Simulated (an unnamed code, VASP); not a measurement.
## Zr5Ti3B16 (Zr0.61Ti0.39B2, hexagonal AlB2 type solid solution): VASP beside the unnamed code

Aim: how closely do two programs agree when they are given the same cell, functional and k mesh? The cell is invented: As first built, before any earlier steps moved the atoms or strained the cell (in the runner's words): 2x2x2 conventional cells of the ZrB2 type (24 atoms: 16 B, 3 Ti, 5 Zr); Zr/Ti share their sites, the best of 600 random draws by like-pair counts in two shells; start lattice by linear mixing of the end members' cells; atoms moved at random by 0.02 A. It may not be a known or stable phase. The cell is taken from a series of runs on this material, whose earlier steps may have relaxed, scaled, displaced or heated it; both programs get it as it stands.

Method: plane waves, with VASP 6.6.1 beside it; PBEsol, in the unnamed code.

**1. Set-up**

The cell holds 24 atoms: 16 B, 3 Ti and 5 Zr. Cell: a = 6.230 Å, b = 6.230 Å, c = 6.828 Å, α = 90.0°, β = 90.0°, γ = 120.0°. It derives from ZrB2 (ZrB2 type, space group 191), repeated 2×2×2. As first built, before any earlier steps moved the atoms or strained the cell (in the runner's words): 2x2x2 conventional cells of the ZrB2 type (24 atoms: 16 B, 3 Ti, 5 Zr); Zr/Ti share their sites, the best of 600 random draws by like-pair counts in two shells; start lattice by linear mixing of the end members' cells; atoms moved at random by 0.02 A.

**2. VASP: relaxation of cell and atoms, PBEsol**

The relaxed volume is the usual yardstick between codes: in a stiff, nearly cubic crystal its relative difference is about their pressure difference at one cell divided by the bulk modulus.

Lines of VASP's logs that name or quote its potential files are left out.

File INCAR:

```
SYSTEM = Zr5Ti3B16
PREC = Accurate
ENCUT = 500
EDIFF = 1E-07
NELM = 120
ISMEAR = 1
SIGMA = 0.15
LREAL = .FALSE.
ALGO = Normal
GGA = PS
NBANDS = 96
LASPH = .TRUE.
LORBIT = 11
LWAVE = .FALSE.
LCHARG = .FALSE.
ISIF = 3
IBRION = 2
NSW = 80
EDIFFG = -0.005
GGA_COMPAT = .FALSE.
NELMIN = 4
KPAR = 4
```

File POSCAR:

```
Zr5Ti3B16
1.0
    6.2301800000      0.0000000000      0.0000000000
   -3.1150900000      5.3954900000      0.0000000000
    0.0000000000      0.0000000000      6.8284100000
B Ti Zr
16 3 5
Direct
    0.1692718792      0.3342421170      0.2477589951
    0.3383964260      0.1689744583      0.2475246800
    0.1613903031      0.3309986674      0.7531768010
    0.3403368642      0.1726627239      0.7477289735
    0.1680652713      0.8384595282      0.2506440006
    0.3333432512      0.6617749268      0.2489159263
    0.1659571348      0.8320282310      0.7487833917
    0.3311223992      0.6727099856      0.7504382426
    0.6639994403      0.3373372947      0.2502046596
    0.8353237890      0.1659719506      0.2477443504
    0.6649349534      0.3346498650      0.7523127639
    0.8361768883      0.1691227303      0.7535722079
    0.6695504731      0.8371250804      0.2533093356
    0.8342540930      0.6664825623      0.2488134134
    0.6600732371      0.8276727415      0.7539383253
    0.8324452589      0.6647589005      0.7547291390
    0.0034146238      0.5003623397      0.0030753865
    0.0002721526      0.5014929135      0.5054763847
    0.5031311608      0.9991678235      0.5021813277
    0.0038434231      0.9997609114      0.9989441173
    0.0057754712      0.9991307555      0.4963234487
    0.5050590334      0.0087665810      0.0020795471
    0.4995067076      0.4923185846      0.9986658680
    0.5036725079      0.4989166878      0.5041876513
```

File KPOINTS:

```
Automatic mesh
0
Gamma
4 4 4
0 0 0
```

Potentials, in the order of the species: B, Ti_sv and Zr_sv (PBE family, release 64).

Launch:

```console
mpirun -np 4 vasp_std
```

Numbers of over 12 decimals in the logs are rounded to 6 here.

What it wrote:

```text
[banner, memory and clock lines left out]
running    4 mpi-ranks, on    1 nodes
 distrk:  each k-point on    1 cores,    4 groups
 distr:  one band on    1 cores,    1 groups

 POSCAR found type information on POSCAR B TiZr
 POSCAR found :  3 types and      24 ions
|                                                                             |
|               ----> ADVICE to this user running VASP <----                  |
|                                                                             |
|     You have a (more or less) 'large supercell' and for larger cells it     |
|     might be more efficient to use real-space projection operators.         |
|     Therefore, try LREAL= Auto in the INCAR file.                           |
|     Mind: For very accurate calculation, you might also keep the            |
|     reciprocal projection scheme (i.e. LREAL=.FALSE.).                      |
|                                                                             |

|                                                                             |
|               ----> ADVICE to this user running VASP <----                  |
|                                                                             |
|     You enforced a specific xc type in the INCAR file but a different       |
|     [... a line on the potential file left out ...]
|     I HOPE YOU KNOW WHAT YOU ARE DOING!                                     |
|                                                                             |

 LDA part: xc-table for (Slater+PW92), standard interpolation
 POSCAR, INCAR and KPOINTS ok, starting setup
 FFT: planning ... GRIDC
 FFT: planning ... GRID_SOFT
 FFT: planning ... GRID
 WAVECAR not read
 entering main loop
       N       E                     dE             d eps       ncg     rms          rms(c)
DAV:   1     0.159293080625E+04    0.15929E+04   -0.66411E+04  6912   0.156E+03
DAV:   2    -0.310231451309E+01   -0.15960E+04   -0.15168E+04  6928   0.480E+02
DAV:   3    -0.217791649031E+03   -0.21469E+03   -0.20711E+03  9520   0.164E+02
DAV:   4    -0.236136951349E+03   -0.18345E+02   -0.18258E+02 10696   0.426E+01
DAV:   5    -0.237381582811E+03   -0.12446E+01   -0.12438E+01 10992   0.962E+00    0.643E+01
DAV:   6    -0.209159463607E+03    0.28222E+02   -0.12615E+02  9800   0.434E+01    0.266E+01
DAV:   7    -0.211594228084E+03   -0.24348E+01   -0.65996E+01  9960   0.366E+01    0.180E+01
DAV:   8    -0.208081551320E+03    0.35127E+01   -0.81715E+00 10424   0.130E+01    0.719E+00
DAV:   9    -0.208042578358E+03    0.38973E-01   -0.16417E+00 10328   0.483E+00    0.336E+00
DAV:  10    -0.208065399529E+03   -0.22821E-01   -0.48140E-01  9648   0.351E+00    0.229E+00
DAV:  11    -0.208004106882E+03    0.61293E-01   -0.13531E-01  9808   0.221E+00    0.623E-01
DAV:  12    -0.208004087800E+03    0.19082E-04   -0.12851E-02  9448   0.542E-01    0.296E-01
DAV:  13    -0.208004476007E+03   -0.38821E-03   -0.23870E-03  9984   0.389E-01    0.174E-01
DAV:  14    -0.208004214077E+03    0.26193E-03   -0.85749E-04  9544   0.234E-01    0.524E-02
DAV:  15    -0.208004243732E+03   -0.29655E-04   -0.23646E-04  9024   0.643E-02    0.204E-02
DAV:  16    -0.208004244733E+03   -0.10013E-05   -0.25138E-05 10248   0.170E-02    0.103E-02
DAV:  17    -0.208004245048E+03   -0.31505E-06   -0.37251E-06 10048   0.911E-03    0.253E-03
DAV:  18    -0.208004245188E+03   -0.13993E-06   -0.39199E-07  8248   0.259E-03    0.781E-04
DAV:  19    -0.208004245251E+03   -0.62539E-07   -0.55487E-08  4592   0.132E-03
   1 F= -.20800425E+03 E0= -.20800422E+03  d E =-.208004E+03
[... from here on, the cycles between the ionic steps are left out ...]
   5 F= -.20850048E+03 E0= -.20850009E+03  d E =-.530016E-01
   6 F= -.20851004E+03 E0= -.20850969E+03  d E =-.955552E-02
   7 F= -.20851004E+03 E0= -.20850970E+03  d E =-.955778E-02
   8 F= -.20851105E+03 E0= -.20851069E+03  d E =-.100502E-02
   9 F= -.20851106E+03 E0= -.20851071E+03  d E =-.102175E-02
  10 F= -.20851118E+03 E0= -.20851081E+03  d E =-.115278E-03
  11 F= -.20851120E+03 E0= -.20851084E+03  d E =-.135385E-03
 curvature:  -0.42 expect dE=-0.219E-04 dE for cont linesearch -0.217E-08
 trial: gam= 0.13982 g(F)=  0.407E-04 g(S)=  0.118E-04 ort =-0.155E-05 (trialstep = 0.919E+00)
 search vector abs. value=  0.610E-04
 bond charge predicted
       N       E                     dE             d eps       ncg     rms          rms(c)
DAV:   1    -0.208511220062E+03   -0.22554E-04   -0.36785E-03  7808   0.339E-01    0.399E-02
DAV:   2    -0.208511229467E+03   -0.94047E-05   -0.27580E-04  8920   0.729E-02    0.181E-02
DAV:   3    -0.208511224915E+03    0.45522E-05   -0.26062E-05  9992   0.313E-02    0.132E-02
DAV:   4    -0.208511222492E+03    0.24222E-05   -0.92008E-06 10160   0.176E-02    0.594E-03
DAV:   5    -0.208511222994E+03   -0.50114E-06   -0.20191E-06  9512   0.856E-03    0.439E-03
DAV:   6    -0.208511223173E+03   -0.17945E-06   -0.48459E-07  8296   0.528E-03    0.229E-03
DAV:   7    -0.208511223603E+03   -0.43020E-06   -0.27566E-07  7232   0.213E-03    0.127E-03
DAV:   8    -0.208511223753E+03   -0.14940E-06   -0.71059E-08  5232   0.172E-03    0.841E-04
DAV:   9    -0.208511223887E+03   -0.13400E-06   -0.42264E-08  4272   0.116E-03    0.259E-04
DAV:  10    -0.208511223923E+03   -0.36625E-07   -0.23550E-08  4224   0.599E-04
  12 F= -.20851122E+03 E0= -.20851086E+03  d E =-.263187E-04
 trial-energy change:   -0.000026  1 .order   -0.000026   -0.000048   -0.000005
 step:   1.0213(harm=  1.0213)  dis= 0.00041  next Energy=  -208.511224 (dE=-0.267E-04)
 reached required accuracy - stopping structural energy minimisation
```

(Part 1 of 3 ends here.)

[Lines on the potential files, build, host, timing and source positions are cut from VASP's logs without a mark.]

[Logs are printed without paths, hosts, clocks, repeated set-up lines and the standing remarks that a program may print on its own settings, such as how far it seeks lower states.]

[Hosts, paths, dates, database ids (printed as entryN), source tags and the programs' standing remarks are cut or masked in the printed files.]

[VASP runs that did not converge can be left out without a line of their own.]
